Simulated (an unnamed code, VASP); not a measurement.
**Ge (Germanium) in two plane-wave programs**

Wanted: the spread between two codes on one cell, functional and k mesh. The structure shown is the start of the unnamed-code relaxation below; VASP solves that cell, so the two are compared at the walk's first step.

Calculated with the unnamed code; plane waves, with VASP 6.6.1 beside it; LDA.

## Step 1: Starting point

It takes space group Imma (No. 74, orthorhombic). The conventional cell has a = 3.895 Å, b = 3.976 Å, c = 5.643 Å, α = 90.00°, β = 90.00°, γ = 90.00°. Ge has 4 Ge at 2.41 to 2.43 Å nearest.

## Step 2: unnamed code: relaxation, LDA

The unnamed code runs on its PAW soft_1 files.

The two programs are compared at the cell with which this relaxation starts, whose forces are those of its first step.

The input, input.yaml:

```yaml
crystal:
  lattice:
    - [-0.0284102749, 2.7829380936, 2.8214441411]
    - [2.7829380936, -0.0284102749, 2.8214441411]
    - [2.7545278188, 2.7545278188, 0.0]
  atoms:
    - { symbol: Ge, position: [0.4993067909, 0.4993067909, 0.5006461146] }
    - { symbol: Ge, position: [0.7506932091, 0.7506932091, 0.7493538854] }
  conventional_axes: [[0, 0, 1], [1, -1, 0], [1, 1, -1]]
kpoints:
  mp_grid: { grid: [12, 12, 12], shift: [0.5, 0.5, 0.5] }
hamiltonian:
  xc: lda
  pseudopotentials: { kind: paw, paw: { folder: soft_1 }, xc_functional: pbe }
scf:
  occupations: { method: gaussian, width: 0.015 }
output:
  forces: true
  stress: true
  eigenvalues: true
relax:
  adjacent_minimum: "off"
  f_tol: 0.001
  max_steps: 60
  cell: { stress_tol: 0.01, fix: [a, angles] }
```

Command:

```
dft run input.yaml --threads 4 --pin off --max-ram 10240MiB --backend cpu --events-out ev --progress --plain --runs-dir out
```

Numbers of over 12 decimals in the logs are rounded to 6 here.

The log of the run:

```text
Engine: dft, x86_64-unknown-linux-gnu
Pseudopotentials: kind: paw
Pseudopotential: Ge, paw, valence charge 14, recommended cutoff 420 eV (normal), soft_1/Ge.paw
Functional definition: SPW92
  exchange = slater_x
  correlation = pw_c
Crystal: 2 atoms, lattice volume = 43.698 Å³
Basis set: ecut = 420 eV, 881 PW (Γ)
Bands: 18, of which v1, the nominal top of the filled ones, is band 14 counted from 1 (13 counted from 0)
Symmetry: 4 space group operations
Space group: C2/m (ITA 12), of the structure as read, at distance tolerance 3.5e-5 Å
k-points: 468 of 1728
Non-local potential: Ge, projectors of the file, l = 0: 2, l = 1: 2, l = 2: 3, l = 3: 1
PAW form: soft (Blöchl's): semilocal exchange-correlation on the pseudo side does not see the compensation charge
PAW frozen core: Ge, regenerated for the run's functional, and the local potential with it (the file was generated under x = pbe(κ = 0.804, μ = 0.219515), c = pbe(β = 0.066725))
PAW one-centre angular grid: Ge, 590 points (default); XC on 64 Gauss nodes
Initial density: superposition of atomic densities (chi_scale 0.1, normalization cell)
Initial wavefunctions: pseudopotential atomic-orbital guess
Functional: x = slater, c = lda
SCF iter   1: F=—  HF=-8431.588916 eV  |F-HF|=—  |Δ(HF+E_count)|=         —  Δρ=3.62e-2  dr2=5.24e-1  ethr=3.10e-3  ⟨swp⟩=6.0  Hψ=39601  notcnv=0
preconditioner: auto → none  [insulator: Δε(μ)=0.274 eV  Ē_g=23.561 eV  σ=0.015 eV  W_gap=1.00  n_scr=14 (ndim 8)  ℏωp=29.7 eV  f_vac=0.000  D(μ)=0.00/eV (n_scr^D=0)  ε∞_Penn≈2.6]
SCF iter   2: F=—  HF=-8431.462334 eV  |F-HF|=—  |Δ(HF+E_count)|=   1.27e-1  Δρ=1.65e-2  dr2=8.52e-2  ethr=1.87e-3  ⟨swp⟩=2.0  Hψ=14038  notcnv=0
SCF iter   3: F=—  HF=-8431.447080 eV  |F-HF|=—  |Δ(HF+E_count)|=   1.53e-2  Δρ=2.46e-3  dr2=6.89e-4  ethr=3.04e-4  ⟨swp⟩=2.0  Hψ=12186  notcnv=0
SCF iter   4: F=—  HF=-8431.447157 eV  |F-HF|=—  |Δ(HF+E_count)|=   7.74e-5  Δρ=4.47e-4  dr2=7.82e-5  ethr=2.46e-6  ⟨swp⟩=2.0  Hψ=16835  notcnv=0
SCF iter   5: F=—  HF=-8431.446958 eV  |F-HF|=—  |Δ(HF+E_count)|=   1.99e-4  Δρ=5.18e-5  dr2=8.68e-7  ethr=2.79e-7  ⟨swp⟩=2.0  Hψ=16662  notcnv=0
SCF iter   6: F=—  HF=-8431.446955 eV  |F-HF|=—  |Δ(HF+E_count)|=   2.59e-6  Δρ=2.99e-5  dr2=2.51e-7  ethr=3.57e-10  ⟨swp⟩=5.6  Hψ=38814  notcnv=0
SCF iter   7: F=-8431.446955 eV  HF=-8431.446955 eV  |F-HF|=2.51e-8  |Δ(HF+E_count)|=   1.36e-7  Δρ=7.60e-6  dr2=1.20e-8  ethr=3.57e-10  ⟨swp⟩=4.4  Hψ=31780  notcnv=0
SCF 1 converged in 7 iterations: F = -8431.446955 eV  dr2 = 1.20e-8
  greatest PAW one-centre occupation: 0.998 electrons in one spin orbital (limit 2), on the Ge atom at site 1 (counted from 0), in its partial waves of l = 2
relax step   1: F+E_penalty+E_count = -8431.44695509 eV  Δ(F+E_penalty+E_count) = +0.000e0 eV  max|allowed force component| = 9.394e-2 eV/Å  Δτ_max = 0.0000 Å  P = +1.237 GPa  Ω = 43.698 Å³  fix = [a, alpha, beta, gamma]  reactions: a +3.223 GPa; beta +0.010 GPa/rad  (7 SCF iters, dr2 threshold 1.00e-7 eV, accepted)
[...]
relax step   2: F+E_penalty+E_count = -8431.44752680 eV  Δ(F+E_penalty+E_count) = -5.717e-4 eV  max|allowed force component| = 9.369e-3 eV/Å  Δτ_max = 0.0037 Å  P = +0.944 GPa  Ω = 43.857 Å³  energy of the carried Pulay correction = -3.293e-5 eV  fix = [a, alpha, beta, gamma]  reactions: a +2.811 GPa; beta +0.008 GPa/rad  (3 SCF iters, dr2 threshold 2.00e-7 eV, accepted)
[...]
relax step   3: F+E_penalty+E_count = -8431.44753492 eV  Δ(F+E_penalty+E_count) = -8.113e-6 eV  max|allowed force component| = 8.596e-4 eV/Å  Δτ_max = 0.0002 Å  P = +0.918 GPa  Ω = 43.871 Å³  energy of the carried Pulay correction = -3.581e-5 eV  fix = [a, alpha, beta, gamma]  reactions: a +2.759 GPa; beta +0.008 GPa/rad  (4 SCF iters, dr2 threshold 1.23e-8 eV, accepted)
[...]
relax step   4: F+E_penalty+E_count = -8431.44757150 eV  Δ(F+E_penalty+E_count) = -3.658e-5 eV  max|allowed force component| = 8.650e-4 eV/Å  Δτ_max = 0.0000 Å  P = +0.919 GPa  Ω = 43.871 Å³  fix = [a, alpha, beta, gamma]  reactions: a +2.759 GPa; beta +0.008 GPa/rad  stress off target by 7.73e-3 GPa on what of the cell is left free  SCF on the basis re-selected at this cell (its energy is not comparable with the rows above)  (5 SCF iters)
basis re-selected at this cell: Δ(F+E_penalty+E_count) = -3.658e-5 eV, ΔP = +0.000 GPa vs the last step (what re-selecting the basis moved, of the pressure what is left beyond the Pulay correction that the steps carried, after the strain that the cell walked since its last selection, with what the two solves' SCF thresholds leave and, on support functions, any second-order correction that the steps lacked; it is no m [...]
SCF converged after 5 iterations
Free energy (F): -8431.447572 eV
Harris-Foulkes:  -8431.447572 eV  (|F-HF|=1.82e-12)
Internal energy: -8431.447572 eV  (E = F + TS)
E sigma→0 (E₀):  -8431.447572 eV
Fermi energy:    8.647937 eV
--- Per-component energies (eV) ---
  E_band       = -301.027927
  E_kinetic    = 187.507949
  E_local      = -4465.542090  (includes V_loc(G=0)·N_el)
  E_nonlocal   = 442.271138
  E_hartree    = 2128.842256
  E_xc         = -143.362468
  E_vxc        = -131.948148  (∫ρ·V_xc dr)
  E_paw        = -3869.254298  (= ΣΔE_a)
  E_vpaw       = -591.001279  (= ΣTr[D̂ρ^β])
  E_aug_tail   = 0.000029  (compensation charges beyond the density's cutoff)
  E_ewald      = -2715.726740
  E_core_change = 3.816653  (= ΣΔE_core)
  E_smearing   = -0.000000  (= −TS)
  E_closure    = -0.000000  (closes the sum)
  Σ components = -8431.447572   (vs F -8431.447572, Δ=0.00e0)
--- Forces (eV/Å), atoms counted from 1 ---
  atom   1  Ge     0.00001599     0.00001599    -0.00086496
  atom   2  Ge    -0.00001599    -0.00001599     0.00086496
  max |Σ_I F_I| component: 1.08e-19 eV/Å
--- Stress (GPa, compression-positive) ---
        1.381639       1.377609      -0.005895
        1.377609       1.381639      -0.005895
       -0.005895      -0.005895      -0.007735
  P = ⅓ Tr σ = 0.9185 GPa (9.185 kbar)
--- Band table (eV; the first three rows and the last of 468) ---
  k-point 0: bands = [... 10 lower, -4.3824, 7.9741, 8.5534, 8.5950, 9.3042, 11.1284, 11.3212, 11.3793]
  k-point 1: bands = [... 10 lower, -4.2620, 6.8220, 8.0677, 8.4860, 9.7664, 11.2548, 11.4169, 12.2428]
  k-point 2: bands = [... 10 lower, -3.9685, 5.1955, 7.6243, 8.1639, 9.6527, 11.7088, 11.9864, 13.3543]
  k-point 467: bands = [... 10 lower, -2.1237, 0.9068, 6.3468, 7.0102, 9.4500, 12.2179, 12.5961, 15.9656]
--- Relaxed structure (3 steps of the walk, 3 accepted, 1 SCFs on fresh bases) ---
  F+E_penalty+E_count = -8431.44757150 eV   max|allowed force component| = 8.650e-4 eV/Å   (the final SCF, on the basis selected at the relaxed cell)
  cell:  # Å, volume = 43.8709 Å³
    - [-0.028786, 2.783314, 2.831838]
    - [2.783314, -0.028786, 2.831838]
    - [2.7545278188, 2.7545278188, -1.7983073956274626e-13]
  atoms:
    - { symbol: Ge, position: [0.498620, 0.498620, 0.501337] }
    - { symbol: Ge, position: [0.751380, 0.751380, 0.748663] }
```

It took 14 s on 4 threads of Intel Xeon 6975P-C (Granite Rapids), shared host; peak memory 0.61 GiB.

The column dr2 measures how far the density is from self-consistency, as an energy; F and HF (Harris–Foulkes) agree once it is small.

(Continued in part 2 of 5.)

[Lines on the potential files, build, host, timing and source positions are cut from VASP's logs without a mark.]

[Logs are printed without paths, hosts, clocks, repeated set-up lines and the standing remarks that a program may print on its own settings, such as how far it seeks lower states.]

[Hosts, paths, dates, database ids (printed as entryN), source tags and the programs' standing remarks are cut or masked in the printed files.]

[VASP runs that did not converge can be left out without a line of their own.]
